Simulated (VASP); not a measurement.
# SrCd (Pm-3m) in VASP: notebook

The runs below take SrCd through single point, relaxation of cell and atoms, with PBEsol.

Everything below comes from runs of VASP 6.6.1. Logs are shortened: lines on timing, memory, paths and dates and some standing lists are left out, and cuts for length are marked.

## Step 1: The cell of the first run

It takes space group Pm-3m (No. 221, cubic). Conventional cell: a = 3.552 Å, b = 3.552 Å, c = 3.552 Å, α = 90.00°, β = 90.00°, γ = 90.00°. Sr (site symmetry m-3m) has 8 Cd at 3.08 Å and 6 Sr at 3.55 Å within 4.0 Å. Cd (site symmetry m-3m) has 8 Sr at 3.08 Å and 6 Cd at 3.55 Å within 4.0 Å.

## Step 2: Single point, PBEsol

INCAR

```
SYSTEM = SrCd
PREC     = Accurate       ! precision mode
ENCUT    = 520            ! plane-wave cutoff, eV
EDIFF    = 1E-6           ! SCF threshold, eV
ISMEAR   = 0              ! smearing method
SIGMA    = 0.1            ! smearing width, eV
LREAL    = .FALSE.        ! projectors in reciprocal space
LASPH    = .TRUE.         ! aspherical terms in the spheres
NELM     = 100            ! most SCF steps
ALGO     = Normal         ! electronic algorithm
ISIF     = 2              ! what is computed and relaxed
LWAVE    = .FALSE.        ! write WAVECAR
LCHARG   = .FALSE.        ! write CHGCAR
GGA      = PS             ! functional
NBANDS   = 18             ! bands
```

KPOINTS

```
Automatic mesh
0
G
  12 12 12
  0 0 0
```

POSCAR

```
SrCd
1.0
    3.5520674555      0.0000000000      0.0000000000
    0.0000000000      3.5520674555      0.0000000000
    0.0000000000      0.0000000000      3.5520674555
Sr Cd
1 1
Direct
    0.5000000000      0.5000000000      0.5000000000
    0.0000000000      0.0000000000      0.0000000000
```

Potentials or basis: VASP PAW PBE potentials, release 64 (Sr_sv, Cd).

Run with:

```sh
$ cat potpaw_PBE.64/Sr_sv/POTCAR potpaw_PBE.64/Cd/POTCAR > POTCAR
$ mpirun -np 1 vasp_std > vasp.out
```

OUTCAR:

```text
SYSTEM = SrCd
   PREC = Accurate
   ENCUT = 520
   EDIFF = 1E-6
   ISMEAR = 0
   LREAL = .FALSE.
   LASPH = .TRUE.
   NELM = 100
   ISIF = 2
   GGA = PS

 ion  position               nearest neighbor table
   1  0.500  0.500  0.500-   2 3.08   2 3.08   2 3.08   2 3.08   2 3.08   2 3.08   2 3.08   2 3.08

   2  0.000  0.000  0.000-   1 3.08   1 3.08   1 3.08   1 3.08   1 3.08   1 3.08   1 3.08   1 3.08

  LATTYP: Found a simple cubic cell.
 ALAT       =     3.5520674555

  Lattice vectors:

 A1 = (   3.5520674555,   0.0000000000,   0.0000000000)
 A2 = (   0.0000000000,   3.5520674555,   0.0000000000)
 A3 = (   0.0000000000,   0.0000000000,   3.5520674555)

Analysis of symmetry for initial positions (statically):
=====================================================================
 Subroutine PRICEL returns:
 Original cell was already a primitive cell.

 Routine SETGRP: Setting up the symmetry group for a
 simple cubic supercell.

 Subroutine GETGRP returns: Found 48 space group operations
 (whereof 48 operations were pure point group operations)
 out of a pool of 48 trial point group operations.

The static configuration has the point symmetry O_h .

Analysis of symmetry for dynamics (positions and initial velocities):
=====================================================================
 Subroutine PRICEL returns:
 Original cell was already a primitive cell.

 Routine SETGRP: Setting up the symmetry group for a
 simple cubic supercell.

 Subroutine GETGRP returns: Found 48 space group operations
 (whereof 48 operations were pure point group operations)
 out of a pool of 48 trial point group operations.

The dynamic configuration has the point symmetry O_h .

 Subroutine INISYM returns: Found 48 space group operations
 (whereof 48 operations are pure point group operations),
 and found     1 'primitive' translations

----------------------------------------------------------------------------------------

                                     Primitive cell

  volume of cell :      44.8171

  direct lattice vectors                    reciprocal lattice vectors
     3.552067456  0.000000000  0.000000000     0.281526185  0.000000000  0.000000000
     0.000000000  3.552067456  0.000000000     0.000000000  0.281526185  0.000000000
     0.000000000  0.000000000  3.552067456     0.000000000  0.000000000  0.281526185

  length of vectors
     3.552067456  3.552067456  3.552067456     0.281526185  0.281526185  0.281526185

  position of ions in fractional coordinates (direct lattice)
     0.500000000  0.500000000  0.500000000
     0.000000000  0.000000000  0.000000000

  ion indices of the primitive-cell ions
   primitive index   ion index
                 1           1
                 2           2

----------------------------------------------------------------------------------------

 KPOINTS: Automatic mesh

Automatic generation of k-mesh.
 Grid dimensions read from file:
 generate k-points for:   12   12   12

 Generating k-lattice:

  Cartesian coordinates                     Fractional coordinates (reciprocal lattice)
     0.023460515  0.000000000  0.000000000     0.083333333  0.000000000  0.000000000
     0.000000000  0.023460515  0.000000000     0.000000000  0.083333333  0.000000000
     0.000000000  0.000000000  0.023460515     0.000000000  0.000000000  0.083333333

  Length of vectors
     0.023460515  0.023460515  0.023460515

  Shift w.r.t. Gamma in fractional coordinates (k-lattice)
     0.000000000  0.000000000  0.000000000

 Subroutine IBZKPT returns following result:
 ===========================================

 Found     84 irreducible k-points:

 Following reciprocal coordinates:
            Coordinates               Weight
  0.000000  0.000000  0.000000      1.000000
  0.083333  0.000000  0.000000      6.000000
  0.166667  0.000000  0.000000      6.000000
  0.250000  0.000000  0.000000      6.000000
  0.333333  0.000000  0.000000      6.000000
  0.416667  0.000000  0.000000      6.000000
[... 16 lines left out ...]
  0.333333  0.333333  0.000000     12.000000
  0.416667  0.333333  0.000000     24.000000
 [... further k-points ...]
   k-points           NKPTS =     84   k-points in BZ     NKDIM =     84   number of bands    NBANDS=     18
   number of dos      NEDOS =    301   number of ions     NIONS =      2
   total plane-waves  NPLWV =  21952
   dimension x,y,z NGX =    28 NGY =   28 NGZ =   28
   dimension x,y,z NGXF=    56 NGYF=   56 NGZF=   56
   ions per type =               1   1
   NGX,Y,Z   is equivalent  to a cutoff of  13.10, 13.10, 13.10 a.u.
   NGXF,Y,Z  is equivalent  to a cutoff of  26.21, 26.21, 26.21 a.u.
 SYSTEM =  SrCd
   PREC   = accura    normal or accurate (medium, high low for compatibility)
   ISTART =      0    job   : 0-new  1-cont  2-samecut
   ICHARG =      2    charge: 1-file 2-atom 10-const
   ISPIN  =      1    spin polarized calculation?
   LNONCOLLINEAR =      F non collinear calculations
   LSORBIT =      F    spin-orbit coupling
   LASPH  =      T    aspherical Exc in radial PAW
   ENCUT  =  520.0 eV  38.22 Ry    6.18 a.u.   6.60  6.60  6.60*2*pi/ulx,y,z
   NELM   =    100;   NELMIN=  2; NELMDL= -5     # of ELM steps
   EDIFF  = 0.1E-05   stopping-criterion for ELM
   LREAL  =      F    real-space projection
   EDIFFG = 0.1E-04   stopping-criterion for IOM
   NSW    =      0    number of steps for IOM
   IBRION =     -1    ionic relax: 0-MD 1-quasi-New 2-CG
   NFREE  =      0    steps in history (QN), initial steepest desc. (CG)
   ISIF   =      2    stress and relaxation
   ISYM   =      2    0-nonsym 1-usesym 2-fastsym
   POTIM  = 0.5000    time-step for ionic-motion
   TEBEG  =    0.0;   TEEND  =   0.0 temperature during run
   PSTRESS=    0.0 pullay stress
   NELECT =      22.0000    total number of electrons
   NUPDOWN=      -1.0000    fix difference up-down
   EMIN   =  10.00;   EMAX   =-10.00  energy-range for DOS
   EFERMI =   0.00;   METHOD = LEGACY
   ISMEAR =     0;   SIGMA  =   0.10  broadening in eV -4-tet -1-fermi 0-gaus
   EFERMI_NEDOS =   21; number of points for ismear=-14 and -15
   IALGO  =     38    algorithm
   IMIX   =      4    mixing-type and parameters
     AMIX     =   0.40;   BMIX     =  1.00
     AMIX_MAG =   1.60;   BMIX_MAG =  1.00
  volume/ion in A,a.u.               =      22.41       151.22
  Fermi-wavevector in a.u.,A,eV,Ry     =   1.291421  2.440432 22.691365  1.667768
  Thomas-Fermi vector in A             =   2.423192
   LORBIT       =      0    0 simple, 1 ext, 2 COOP (PROOUT), +10 PAW based schemes
   GGA     = PS    functional components
   LHFCALC =     F    Hartree Fock is set to
   AEXX    =    0.0000 exact exchange contribution
   IVDW    =     0    specifies the selected vdW correction
   LEPSILON=     F    determine dielectric tensor
   LRPA    =     F    only Hartree local field effects (RPA)
 non-spin polarized calculation
 Gauss-broadening in eV      SIGMA  =   0.10
  energy-cutoff  :      520.00
  volume of cell :       44.82
 maximum number of plane-waves:      1228
 NGX is ok and might be reduce to    28
   NGX = 13   NGY = 13   NGZ = 13

 number of electron      21.9999990 magnetization

 Free energy of the ion-electron system (eV)
  ---------------------------------------------------
  ext. energy  EPLUGINS =         0.00000000
  ---------------------------------------------------
  free energy    TOTEN  =        -2.83148243 eV

  energy without entropy =       -2.82863315  energy(sigma->0) =       -2.83005779

 E-fermi :   4.1803     XC(G=0): -10.9246

 val. band max:        4.1490423546   @ k =   0.5000   0.2500   0.2500
 cond. band min:       4.2107511614   @ k =   0.2500   0.2500   0.0000
 fundamental gap:      0.0617088068
 Fermi energy:         4.1802584287

 k-point     1 :       0.0000    0.0000    0.0000
  band No.  band energies     occupation
      1     -30.9536      2.00000
      2     -12.8547      2.00000
      3     -12.8547      2.00000
      4     -12.8547      2.00000
      5      -5.2541      2.00000
      6      -5.2541      2.00000
[... 10 lines left out ...]
     17      10.7833      0.00000
     18      10.7833      0.00000

 k-point     2 :       0.0833    0.0000    0.0000
  band No.  band energies     occupation
      1     -30.9496      2.00000
      2     -12.9135      2.00000
      3     -12.8519      2.00000
      4     -12.8519      2.00000
      5      -5.2478      2.00000
      6      -5.2224      2.00000
[... 10 lines left out ...]
     17      11.4106      0.00000
     18      11.4106      0.00000

 k-point     3 :       0.1667    0.0000    0.0000
  band No.  band energies     occupation
      1     -30.9387      2.00000
      2     -13.0692      2.00000
      3     -12.8444      2.00000
      4     -12.8444      2.00000
      5      -5.2308      2.00000
      6      -5.1359      2.00000
[... 10 lines left out ...]
     17      12.3864      0.00000
     18      12.3864      0.00000

 k-point     4 :       0.2500    0.0000    0.0000
  band No.  band energies     occupation
      1     -30.9236      2.00000
      2     -13.2720      2.00000
      3     -12.8340      2.00000
      4     -12.8340      2.00000
      5      -5.2073      2.00000
      6      -5.0176      2.00000
[... 10 lines left out ...]
     17      13.4097      0.00000
     18      13.4097      0.00000

 k-point     5 :       0.3333    0.0000    0.0000
  band No.  band energies     occupation
      1     -30.9085      2.00000
      2     -13.4646      2.00000
      3     -12.8237      2.00000
      4     -12.8237      2.00000
      5      -5.1836      2.00000
      6      -4.8992      2.00000
[... 10 lines left out ...]
     17      13.3725      0.00000
     18      14.4710      0.00000

 k-point     6 :       0.4167    0.0000    0.0000
  band No.  band energies     occupation
      1     -30.8974      2.00000
      2     -13.6000      2.00000
      3     -12.8161      2.00000
      4     -12.8161      2.00000
      5      -5.1662      2.00000
      6      -4.8310      2.00000
[... 10 lines left out ...]
     17      12.8933      0.00000
     18      15.5610      0.00000

 k-point     7 :       0.5000    0.0000    0.0000
  band No.  band energies     occupation
      1     -30.8933      2.00000
      2     -13.6484      2.00000
      3     -12.8133      2.00000
      4     -12.8133      2.00000
      5      -5.1598      2.00000
      6      -4.8315      2.00000
[... 10 lines left out ...]
     17      12.7303      0.00000
     18      15.0983      0.00000

 k-point     8 :       0.0833    0.0833    0.0000
  band No.  band energies     occupation
      1     -30.9457      2.00000
      2     -12.9203      2.00000
      3     -12.8994      2.00000
      4     -12.8489      2.00000
      5      -5.2296      2.00000
      6      -5.2038      2.00000
[... 10 lines left out ...]
     17      11.5092      0.00000
     18      11.9381      0.00000
[... 229 lines left out ...]
     17      12.0333      0.00000
     18      14.8204      0.00000

 k-point    20 :       0.3333    0.2500    0.0000
  band No.  band energies     occupation
      1     -30.8810      2.00000
      2     -13.3924      2.00000
      3     -13.1756      2.00000
      4     -12.7810      2.00000
      5      -5.0914      2.00000
      6      -4.9796      2.00000
[... 10 lines left out ...]
     17      12.2865      0.00000
     18      14.5530      0.00000

 k-point    21 :       0.4167    0.2500    0.0000
  band No.  band energies     occupation
      1     -30.8705      2.00000
      2     -13.5133      2.00000
      3     -13.1570      2.00000
      4     -12.7680      2.00000
      5      -5.0825      2.00000
      6      -5.0081      2.00000
[... 10 lines left out ...]
     17      12.8190      0.00000
     18      14.1457      0.00000

 k-point    22 :       0.5000    0.2500    0.0000
  band No.  band energies     occupation
      1     -30.8667      2.00000
      2     -13.5572      2.00000
      3     -13.1497      2.00000
      4     -12.7631      2.00000
      5      -5.0793      2.00000
      6      -5.0183      2.00000
[... 10 lines left out ...]
     17      13.5198      0.00000
     18      13.9659      0.00000

 k-point    23 :       0.3333    0.3333    0.0000
  band No.  band energies     occupation
      1     -30.8672      2.00000
      2     -13.3756      2.00000
      3     -13.3213      2.00000
      4     -12.7594      2.00000
      5      -5.0779      2.00000
      6      -5.0391      2.00000
[... 10 lines left out ...]
     17      12.2925      0.00000
     18      14.3353      0.00000

 k-point    24 :       0.4167    0.3333    0.0000
  band No.  band energies     occupation
      1     -30.8570      2.00000
      2     -13.4692      2.00000
      3     -13.3179      2.00000
      4     -12.7435      2.00000
      5      -5.0884      2.00000
      6      -5.0659      2.00000
[... 10 lines left out ...]
     17      12.7481      0.00000
     18      13.9497      0.00000

 [... further k-points ...]
[... 5 lines left out ...]
  --------------------------------------------------------------------------------------
  -------------------------------------------------------------------------------------
  Total        5.7006661      5.7006661      5.7006661      0.0000000      0.0000000      0.0000000
  in kB      203.7945534    203.7945534    203.7945534      0.0000000      0.0000000      0.0000000
  external PRESSURE =     203.7945534 kB  Pullay stress =       0.0000000 kB

 VOLUME and BASIS-vectors are now :
 -----------------------------------------------------------------------------
  energy-cutoff  :      520.00
  volume of cell :       44.82
      direct lattice vectors                 reciprocal lattice vectors
     3.552067456  0.000000000  0.000000000     0.281526185  0.000000000  0.000000000
     0.000000000  3.552067456  0.000000000     0.000000000  0.281526185  0.000000000
     0.000000000  0.000000000  3.552067456     0.000000000  0.000000000  0.281526185

 POSITION                                       TOTAL-FORCE (eV/Angst)
 -----------------------------------------------------------------------------------
      1.77603      1.77603      1.77603         0.000000      0.000000      0.000000
      0.00000      0.00000      0.00000         0.000000      0.000000      0.000000
 -----------------------------------------------------------------------------------
    total drift:                               -0.000000      0.000000      0.000000

  FREE ENERGIE OF THE ION-ELECTRON SYSTEM (eV)
  ---------------------------------------------------
  free  energy   TOTEN  =        -2.8314824348 eV

  energy  without entropy=       -2.8286331452  energy(sigma->0) =       -2.83005779
```

It took 28 s on 1 thread of Intel Xeon Platinum 8488C (Sapphire Rapids), shared host; peak memory 0.21 GiB.

Results:

```yaml
Free_energy: -2.8315 eV
Pressure: 20.4 GPa
Band_gap_on_the_k_mesh: zero (bands 11 and 12 overlap by 2.88 eV)
```

Levels at points of the mesh, in eV from the Fermi level:
```tsv
k point	band 7	band 8	band 9	band 10	band 11	band 12	band 13	band 14	band 15	band 16
(0.00, 0.00, 0.00)	-9.00	-9.00	-9.00	-7.05	1.14	1.14	5.53	5.53	5.53	6.60
(0.50, 0.00, 0.00)	-9.01	-8.96	-8.96	-3.51	-3.05	1.36	2.36	2.36	6.52	8.10
(0.50, 0.50, 0.00)	-9.17	-9.17	-8.72	-3.79	0.42	0.42	1.53	4.68	4.68	8.20
(0.50, 0.50, 0.50)	-9.05	-8.71	-8.71	-1.74	-1.74	-1.74	0.15	7.01	7.01	7.01
```

Caveat: the cell stands under pressure; the PAW data sets were made with another functional, which shifts forces and pressure a little.

[end of part 1 of 2]

The gap in the log of VASP goes by the Fermi energy; the results here count the filled bands.